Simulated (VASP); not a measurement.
# Si (Fd-3m) in VASP: further runs

One crystal, Si, is run at these levels: PBE; tasks: G0W0 quasiparticle levels.

Everything below comes from runs of VASP 6.6.1. Logs are shortened: lines on timing, memory, paths and dates and some standing lists are left out, and cuts for length are marked.

### 1 The structure

It takes space group Fd-3m (No. 227, cubic). Conventional cell: a = 5.444 Å, b = 5.444 Å, c = 5.444 Å, α = 90.00°, β = 90.00°, γ = 90.00°. Around Si (site symmetry -43m) lie 4 Si at 2.36 Å.

### 2 G0W0 quasiparticle levels, PBE

File POSCAR:

```
Si
1.0
    0.0000000000      2.7218511865      2.7218511865
    2.7218511865      0.0000000000      2.7218511865
    2.7218511865      2.7218511865      0.0000000000
Si
2
Direct
    0.5000000000      0.5000000000      0.5000000000
    0.7500000000      0.7500000000      0.7500000000
```

File INCAR.step1:

```
SYSTEM = Si
ALGO = Normal
EDIFF = 1E-8
ENCUT = 450
GGA = PE
ISMEAR = 0
LASPH = .True.
LCHARG = .False.
LREAL = .False.
LWAVE = .True.
NELM = 60
PREC = Accurate
SIGMA = 0.01
```

File INCAR.step2:

```
SYSTEM = Si
ALGO = Exact
EDIFF = 1E-8
ENCUT = 450
GGA = PE
ISMEAR = 0
ISTART = 1
LASPH = .True.
LCHARG = .False.
LOPTICS = .True.
LREAL = .False.
LWAVE = .True.
NBANDS = 16
NELM = 1
PREC = Accurate
SIGMA = 0.01
```

File INCAR.step3:

```
SYSTEM = Si
ALGO = EVGW0
EDIFF = 1E-8
ENCUT = 450
ENCUTGW = 100
GGA = PE
ISMEAR = 0
ISTART = 1
LASPH = .True.
LCHARG = .False.
LREAL = .False.
LWAVE = .False.
NBANDS = 16
NBANDSGW = 12
NELMGW = 1
NOMEGA = 48
PREC = Accurate
PRECFOCK = Fast
SIGMA = 0.01
```

File KPOINTS:

```
k-points
0
Gamma
  3 3 3
  0 0 0
```

Potentials or basis: VASP PAW PBE potentials, release 64 (Si_GW).

The run is started by

```
$ cat potpaw_PBE.64/Si_GW/POTCAR > POTCAR
$ cp INCAR.step1 INCAR
$ mpirun -np 1 vasp_std > vasp.out
$ cp INCAR.step2 INCAR
$ mpirun -np 1 vasp_std > vasp.out
$ cp INCAR.step3 INCAR
$ mpirun -np 1 vasp_std > vasp.out
```

OUTCAR:

```text
SYSTEM = Si
   EDIFF = 1E-8
   ENCUT = 450
   ENCUTGW = 100
   GGA = PE
   ISMEAR = 0
   ISTART = 1
   LASPH = .True.
   LREAL = .False.
   NELMGW = 1
   PREC = Accurate
   PRECFOCK = Fast

 Found      4 irreducible k-points:

 Following reciprocal coordinates:
            Coordinates               Weight
  0.000000  0.000000  0.000000      1.000000
  0.333333  0.000000  0.000000      8.000000
  0.333333  0.333333  0.000000      6.000000
 -0.333333  0.333333  0.000000     12.000000
   k-points           NKPTS =      4   k-points in BZ     NKDIM =     27   number of bands    NBANDS=     16
   number of dos      NEDOS =    301   number of ions     NIONS =      2
   total plane-waves  NPLWV =  21952
   dimension x,y,z NGX =    28 NGY =   28 NGZ =   28
   dimension x,y,z NGXF=    56 NGYF=   56 NGZF=   56
   ions per type =               2
   NGX,Y,Z   is equivalent  to a cutoff of  12.09, 12.09, 12.09 a.u.
   NGXF,Y,Z  is equivalent  to a cutoff of  24.19, 24.19, 24.19 a.u.
 SYSTEM =  Si
   PREC   = accura    normal or accurate (medium, high low for compatibility)
   ISTART =      1    job   : 0-new  1-cont  2-samecut
   ICHARG =      0    charge: 1-file 2-atom 10-const
   ISPIN  =      1    spin polarized calculation?
   LNONCOLLINEAR =      F non collinear calculations
   LSORBIT =      F    spin-orbit coupling
   LASPH  =      T    aspherical Exc in radial PAW
   ENCUT  =  450.0 eV  33.07 Ry    5.75 a.u.   6.66  6.66  6.66*2*pi/ulx,y,z
   NELM   =     60;   NELMIN=  2; NELMDL=  0     # of ELM steps
   EDIFF  = 0.1E-07   stopping-criterion for ELM
   LREAL  =      F    real-space projection
   EDIFFG = 0.1E-06   stopping-criterion for IOM
   NSW    =      0    number of steps for IOM
   IBRION =     -1    ionic relax: 0-MD 1-quasi-New 2-CG
   NFREE  =      0    steps in history (QN), initial steepest desc. (CG)
   ISIF   =      0    stress and relaxation
   ISYM   =      3    0-nonsym 1-usesym 2-fastsym
   POTIM  = 0.5000    time-step for ionic-motion
   TEBEG  =    0.0;   TEEND  =   0.0 temperature during run
   PSTRESS=    0.0 pullay stress
   NELECT =       8.0000    total number of electrons
   NUPDOWN=      -1.0000    fix difference up-down
   EMIN   =  10.00;   EMAX   =-10.00  energy-range for DOS
   EFERMI =   0.00;   METHOD = LEGACY
   ISMEAR =     0;   SIGMA  =   0.01  broadening in eV -4-tet -1-fermi 0-gaus
   EFERMI_NEDOS =   21; number of points for ismear=-14 and -15
   IALGO  =     38    algorithm
   IMIX   =      4    mixing-type and parameters
     AMIX     =   0.40;   BMIX     =  1.00
     AMIX_MAG =   1.60;   BMIX_MAG =  1.00
  volume/ion in A,a.u.               =      20.16       136.08
  Fermi-wavevector in a.u.,A,eV,Ry     =   0.954766  1.804247 12.402783  0.911579
  Thomas-Fermi vector in A             =   2.083543
   LORBIT       =      0    0 simple, 1 ext, 2 COOP (PROOUT), +10 PAW based schemes
   GGA     = PE    functional components
   LHFCALC =     T    Hartree Fock is set to
   PRECFOCK=fast      Normal, Fast or Accurate (Low or Medium for compatibility)
   ENCUT4O =  -1.0   cutoff for four orbital integrals eV
   NKREDX  =     1    reduce k-point grid by
   NKREDY  =     1    reduce k-point grid by
   NKREDZ  =     1    reduce k-point grid by
   AEXX    =    1.0000 exact exchange contribution
   HFSCREEN=    0.0000 screening length (either q_TF or 0.3 A-1)
   HFSCREENC=   0.0000 screening length for correlation (either q_TF or 0.3 A-1)
   ENCUTFOCK=  -1.0 apply spherical cutoff to Coloumb kernel
   IVDW    =     0    specifies the selected vdW correction
   LEPSILON=     F    determine dielectric tensor
   LRPA    =     F    only Hartree local field effects (RPA)
   LRPAFORCE           =     F    calculate RPA forces
   ENCUTGW             = 100.0    cutoff for response function in eV
   ENCUTGWSOFT         =  80.0    soft cutoff for Coulomb kernel in GW response function in eV
   ENCUTLF             =  -1.0    cutoff for local field effects
   NELMGW              =     1    number of iterations in solving QP/BSE equation
   NELMHF              =     1    number of iterations in the inner HF iteration
   NKREDLFX            =     1    NKREDLFY  =   1   NKREDLFZ  =   1
 non-spin polarized calculation
 Gauss-broadening in eV      SIGMA  =   0.01
  energy-cutoff  :      450.00
  volume of cell :       40.33
 maximum number of plane-waves:       893
 NGX is ok and might be reduce to    28
  NGX = 16; NGY = 16; NGZ = 16
   NGX = 13   NGY = 13   NGZ = 13
 maximum number of plane-waves:        92
 NGX is ok and might be reduce to    14

 QP shifts <psi_nk| G(iteration)W_0 |psi_nk>: iteration 1
 for sc-GW calculations column KS-energies equals QP-energies in previous step
 and V_xc(KS)=  KS-energies - (<T + V_ion + V_H > + <T+V_H+V_ion>^1  + <V_x>^1)

 k-point   1 :       0.0000    0.0000    0.0000
  band No.  KS-energies  QP-energies   sigma(KS)   V_xc(KS)     V^pw_x(r,r')   Z            occupation Imag(sigma)

      1      -6.4325      -6.4074     -10.4009     -10.4342     -17.4248       0.7552       2.0000       1.4774
      2       5.5010       5.8868     -10.9118     -11.4221     -13.4294       0.7561       2.0000       0.0571
      3       5.5010       5.8868     -10.9118     -11.4221     -13.4294       0.7561       2.0000       0.0571
      4       5.5010       5.8868     -10.9118     -11.4221     -13.4294       0.7561       2.0000       0.0571
      5       8.0158       8.9870      -8.8010     -10.0709      -5.3656       0.7648       0.0000      -0.1051
      6       8.0158       8.9870      -8.8010     -10.0709      -5.3656       0.7648       0.0000      -0.1051
      7       8.0158       8.9870      -8.8010     -10.0709      -5.3656       0.7648       0.0000      -0.1051
      8       8.7867       9.9480      -9.5019     -11.0339      -5.5737       0.7581       0.0000      -0.1648
      9      13.1689      14.5003      -8.2419      -9.9879      -4.1513       0.7625       0.0000      -0.2216
     10      13.1689      14.5003      -8.2419      -9.9879      -4.1513       0.7625       0.0000      -0.2216
     11      13.4319      14.0623      -6.8463      -7.6090      -2.4805       0.8265       0.0000      -0.3767
     12      16.6688      17.5711      -7.1038      -8.2483      -2.1676       0.7884       0.0000      -0.6737

 k-point   2 :       0.3333    0.0000    0.0000
  band No.  KS-energies  QP-energies   sigma(KS)   V_xc(KS)     V^pw_x(r,r')   Z            occupation Imag(sigma)

      1      -5.0623      -4.9605     -10.4541     -10.5993     -17.0078       0.7018       2.0000       1.1019
      2       0.1680       0.2680     -10.3856     -10.5202     -14.3244       0.7430       2.0000       0.2835
      3       4.4958       4.8263     -10.7109     -11.1531     -13.4034       0.7473       2.0000       0.0693
      4       4.4958       4.8263     -10.7109     -11.1531     -13.4034       0.7473       2.0000       0.0693
      5       7.2191       8.1483      -8.8872     -10.1028      -5.4756       0.7643       0.0000      -0.1071
      6       8.9604       9.9562      -8.5742      -9.8666      -4.9457       0.7705       0.0000      -0.1321
      7       8.9604       9.9562      -8.5742      -9.8666      -4.9457       0.7705       0.0000      -0.1321
      8      13.3234      14.1108      -7.8329      -8.8577      -3.1419       0.7682       0.0000      -0.3660
      9      13.4336      14.6124      -8.2463      -9.7882      -3.9518       0.7645       0.0000      -0.3202
     10      13.4336      14.6124      -8.2463      -9.7882      -3.9518       0.7645       0.0000      -0.3202
     11      14.5657      15.5788      -7.8283      -9.1562      -3.3876       0.7629       0.0000      -0.3807
     12      19.0513      20.3541      -7.5096      -9.2111      -2.6653       0.7657       0.0000      -0.7521

 k-point   3 :       0.3333    0.3333    0.0000
  band No.  KS-energies  QP-energies   sigma(KS)   V_xc(KS)     V^pw_x(r,r')   Z            occupation Imag(sigma)

      1      -4.5371      -4.4528     -10.4981     -10.6186     -16.7869       0.6993       2.0000       0.9770
      2       0.4886       0.6784     -10.8881     -11.1432     -14.8598       0.7444       2.0000       0.2601
      3       3.0777       3.3084     -10.3937     -10.7048     -13.4407       0.7416       2.0000       0.0993
      4       3.0777       3.3084     -10.3937     -10.7048     -13.4407       0.7416       2.0000       0.0993
      5       6.2001       6.9317      -8.2151      -9.1598      -5.0102       0.7744       0.0000      -0.0876
      6       7.4600       8.2107      -7.9066      -8.8784      -4.3832       0.7725       0.0000      -0.1041
      7      12.7127      13.9461      -9.0753     -10.7080      -4.7382       0.7554       0.0000      -0.3021
      8      12.7127      13.9461      -9.0753     -10.7080      -4.7382       0.7554       0.0000      -0.3021
      9      15.2618      16.7311      -9.0319     -10.9514      -4.4190       0.7655       0.0000      -0.4596
     10      15.3039      16.7372      -8.2127     -10.0353      -3.7360       0.7865       0.0000      -0.4625
     11      18.5419      19.7139      -7.3523      -8.8703      -2.5853       0.7721       0.0000      -0.6779
     12      18.8973      20.4072      -8.0938     -10.0577      -2.8971       0.7688       0.0000      -0.9622

 k-point   4 :      -0.3333    0.3333    0.0000
  band No.  KS-energies  QP-energies   sigma(KS)   V_xc(KS)     V^pw_x(r,r')   Z            occupation Imag(sigma)

      1      -3.1838      -3.0525     -10.7142     -10.9016     -16.4741       0.7008       2.0000       0.7213
      2      -1.2644      -1.1464     -10.7198     -10.8864     -15.5005       0.7081       2.0000       0.4208
      3       1.0888       1.1437      -9.7718      -9.8453     -12.9795       0.7488       2.0000       0.1963
      4       3.3836       3.6338     -10.4817     -10.8165     -13.4271       0.7471       2.0000       0.0918
      5       7.0350       7.8098      -8.1402      -9.1442      -4.7336       0.7717       0.0000      -0.0992
      6      11.2761      12.2413      -8.4570      -9.7014      -4.5675       0.7757       0.0000      -0.2100
      7      11.9137      13.0656      -8.7236     -10.2516      -4.3400       0.7539       0.0000      -0.2818
      8      12.5261      13.7183      -8.9299     -10.5050      -4.6738       0.7570       0.0000      -0.2809
      9      12.8638      13.9874      -8.7594     -10.2605      -4.1378       0.7485       0.0000      -0.3296
     10      13.1278      14.3065      -8.2384      -9.7484      -4.1666       0.7806       0.0000      -0.2930
     11      19.8065      21.0954      -7.0109      -8.6604      -2.3238       0.7814       0.0000      -0.7859
     12      20.3688      21.6565      -6.5590      -8.1740      -2.0224       0.7973       0.0000      -0.8385
```

It used 14 s of CPU time on 1 thread of Intel(R) Xeon(R) Platinum 8559C (Emerald Rapids), with other jobs on the host, which was overloaded at the time.

The run converged, but some of its settings lie outside the range that counts as converged, so its numbers aren't taken as properties of the crystal.

What came out:

```
Band gap on the k mesh, mean-field level : 0.70 eV, indirect (least direct gap 2.51 eV)
Quasiparticle gap                        : 1.04 eV
Least direct quasiparticle gap           : 3.10 eV
```

Caveat: the k mesh is coarse (spacing up to 0.67 Å⁻¹), so the values aren't converged; bands, screening cutoff and mesh are small and nothing is extrapolated, so the quasiparticle values aren't converged; an odd mesh through Γ misses points on the zone boundary, where band edges often lie.

### 3 G0W0 quasiparticle levels, PBE

POSCAR is that of step 2.

INCAR.step1 is that of step 2.

INCAR.step2, as its differences from that of step 2:

```diff
@@ -12,3 +12,3 @@
 LWAVE = .True.
-NBANDS = 16
+NBANDS = 28
 NELM = 1
```

INCAR.step3, as its differences from that of step 2:

```diff
@@ -12,3 +12,3 @@
 LWAVE = .False.
-NBANDS = 16
+NBANDS = 28
 NBANDSGW = 12
```

KPOINTS is that of step 2.

Potentials or basis: VASP PAW PBE potentials, release 64 (Si_GW).

The run is started by

```
$ cat potpaw_PBE.64/Si_GW/POTCAR > POTCAR
$ cp INCAR.step1 INCAR
$ mpirun -np 1 vasp_std > vasp.out
$ cp INCAR.step2 INCAR
$ mpirun -np 1 vasp_std > vasp.out
$ cp INCAR.step3 INCAR
$ mpirun -np 1 vasp_std > vasp.out
```

OUTCAR:

```text
SYSTEM = Si
   EDIFF = 1E-8
   ENCUT = 450
   ENCUTGW = 100
   GGA = PE
   ISMEAR = 0
   ISTART = 1
   LASPH = .True.
   LREAL = .False.
   NELMGW = 1
   PREC = Accurate
   PRECFOCK = Fast

 Found      4 irreducible k-points:

 Following reciprocal coordinates:
            Coordinates               Weight
  0.000000  0.000000  0.000000      1.000000
  0.333333  0.000000  0.000000      8.000000
  0.333333  0.333333  0.000000      6.000000
 -0.333333  0.333333  0.000000     12.000000
   k-points           NKPTS =      4   k-points in BZ     NKDIM =     27   number of bands    NBANDS=     28
   number of dos      NEDOS =    301   number of ions     NIONS =      2
   total plane-waves  NPLWV =  21952
   dimension x,y,z NGX =    28 NGY =   28 NGZ =   28
   dimension x,y,z NGXF=    56 NGYF=   56 NGZF=   56
   ions per type =               2
   NGX,Y,Z   is equivalent  to a cutoff of  12.09, 12.09, 12.09 a.u.
   NGXF,Y,Z  is equivalent  to a cutoff of  24.19, 24.19, 24.19 a.u.
[... 55 lines left out ...]
   NKREDLFX            =     1    NKREDLFY  =   1   NKREDLFZ  =   1
 non-spin polarized calculation
 Gauss-broadening in eV      SIGMA  =   0.01
  energy-cutoff  :      450.00
  volume of cell :       40.33
 maximum number of plane-waves:       893
 NGX is ok and might be reduce to    28
  NGX = 16; NGY = 16; NGZ = 16
   NGX = 13   NGY = 13   NGZ = 13
 maximum number of plane-waves:        92
 NGX is ok and might be reduce to    14

 QP shifts <psi_nk| G(iteration)W_0 |psi_nk>: iteration 1
 for sc-GW calculations column KS-energies equals QP-energies in previous step
 and V_xc(KS)=  KS-energies - (<T + V_ion + V_H > + <T+V_H+V_ion>^1  + <V_x>^1)

 k-point   1 :       0.0000    0.0000    0.0000
  band No.  KS-energies  QP-energies   sigma(KS)   V_xc(KS)     V^pw_x(r,r')   Z            occupation Imag(sigma)

      1      -6.4325      -6.7062     -10.7934     -10.4342     -17.4248       0.7621       2.0000       1.3882
      2       5.5010       5.4625     -11.4725     -11.4221     -13.4294       0.7641       2.0000       0.0440
      3       5.5010       5.4625     -11.4725     -11.4221     -13.4294       0.7641       2.0000       0.0440
      4       5.5010       5.4625     -11.4725     -11.4221     -13.4294       0.7641       2.0000       0.0440
      5       8.0158       8.5996      -9.3128     -10.0709      -5.3656       0.7702       0.0000      -0.1325
      6       8.0158       8.5996      -9.3128     -10.0709      -5.3656       0.7702       0.0000      -0.1325
      7       8.0158       8.5996      -9.3128     -10.0709      -5.3656       0.7702       0.0000      -0.1325
      8       8.7867       9.5321     -10.0576     -11.0339      -5.5737       0.7635       0.0000      -0.1616
      9      13.1689      13.9821      -8.9108      -9.9879      -4.1513       0.7550       0.0000      -0.2765
     10      13.1689      13.9821      -8.9108      -9.9879      -4.1513       0.7550       0.0000      -0.2765
     11      13.4319      13.5698      -7.4400      -7.6090      -2.4805       0.8155       0.0000      -0.3768
     12      16.6688      16.9925      -7.8288      -8.2483      -2.1676       0.7715       0.0000      -0.6660
[... 36 lines left out ...]
      1      -3.1838      -3.3524     -11.1384     -10.9016     -16.4741       0.7121       2.0000       0.7086
      2      -1.2644      -1.4389     -11.1292     -10.8864     -15.5005       0.7184       2.0000       0.4246
      3       1.0888       0.8484     -10.1675      -9.8453     -12.9795       0.7460       2.0000       0.1719
      4       3.3836       3.2483     -10.9955     -10.8165     -13.4271       0.7557       2.0000       0.0734
      5       7.0350       7.4449      -8.6174      -9.1442      -4.7336       0.7781       0.0000      -0.1075
      6      11.2761      11.7669      -9.0654      -9.7014      -4.5675       0.7717       0.0000      -0.2666
      7      11.9137      12.6168      -9.3182     -10.2516      -4.3400       0.7533       0.0000      -0.3487
      8      12.5261      13.2302      -9.5812     -10.5050      -4.6738       0.7622       0.0000      -0.3503
      9      12.8638      13.5319      -9.3680     -10.2605      -4.1378       0.7485       0.0000      -0.3842
     10      13.1278      13.7612      -8.9377      -9.7484      -4.1666       0.7813       0.0000      -0.3724
     11      19.8065      20.2777      -8.0399      -8.6604      -2.3238       0.7594       0.0000      -0.7704
     12      20.3688      20.7380      -7.6940      -8.1740      -2.0224       0.7693       0.0000      -0.8233
```

OUTCAR.step1:

```text
SYSTEM = Si
   EDIFF = 1E-8
   ENCUT = 450
   GGA = PE
   ISMEAR = 0
   LASPH = .True.
   LREAL = .False.
[... 151 lines left out ...]
      2.72185      2.72185      2.72185        -0.000000     -0.000000     -0.000000
      4.08278      4.08278      4.08278         0.000000      0.000000      0.000000
 -----------------------------------------------------------------------------------
    total drift:                                0.000000      0.000000     -0.000000

  FREE ENERGIE OF THE ION-ELECTRON SYSTEM (eV)
  ---------------------------------------------------
  free  energy   TOTEN  =       -10.2274592544 eV

  energy  without entropy=      -10.2274592544  energy(sigma->0) =      -10.22745925
```

OUTCAR.step2:

```text
SYSTEM = Si
   EDIFF = 1E-8
   ENCUT = 450
   GGA = PE
[... 519 lines left out ...]
  --------------------------------------------------------------------------------------------------------------
     0.00000    34.03601    34.03601    34.03601     0.00000     0.00000     0.00000
     0.56166    35.17201    35.17201    35.17201     0.00000     0.00000     0.00000
     1.12333    39.22126    39.22126    39.22126     0.00000     0.00000     0.00000
     1.68499    49.14812    49.14812    49.14812     0.00000     0.00000     0.00000
     2.24666    81.70904    81.70904    81.70904     0.00000     0.00000     0.00000
     2.80832   -48.62699   -48.62699   -48.62699     0.00000     0.00000    -0.00000
[... 92 lines left out ...]
    55.04306     0.86655     0.86655     0.86655    -0.00000    -0.00000    -0.00000
    55.60473     0.86929     0.86929     0.86929    -0.00000    -0.00000    -0.00000
```

It used 18 s of CPU time on 1 thread of Intel(R) Xeon(R) Platinum 8559C (Emerald Rapids) (shared host), which was overloaded at the time.

These settings aren't checked as converged: the numbers below hold their error.

What came out:

| Item | Value |
| --- | --- |
| Band gap on the k mesh, mean-field level | 0.70 eV, indirect (least direct gap 2.51 eV) |
| Quasiparticle gap | 1.11 eV |
| Least direct quasiparticle gap | 3.14 eV |

Caveat: the k mesh is coarse (spacing up to 0.67 Å⁻¹), so the values aren't converged; bands, screening cutoff and mesh are small and nothing is extrapolated, so the quasiparticle values aren't converged; an odd mesh through Γ misses points on the zone boundary, where band edges often lie.

(Part 1 of 3 ends here.)
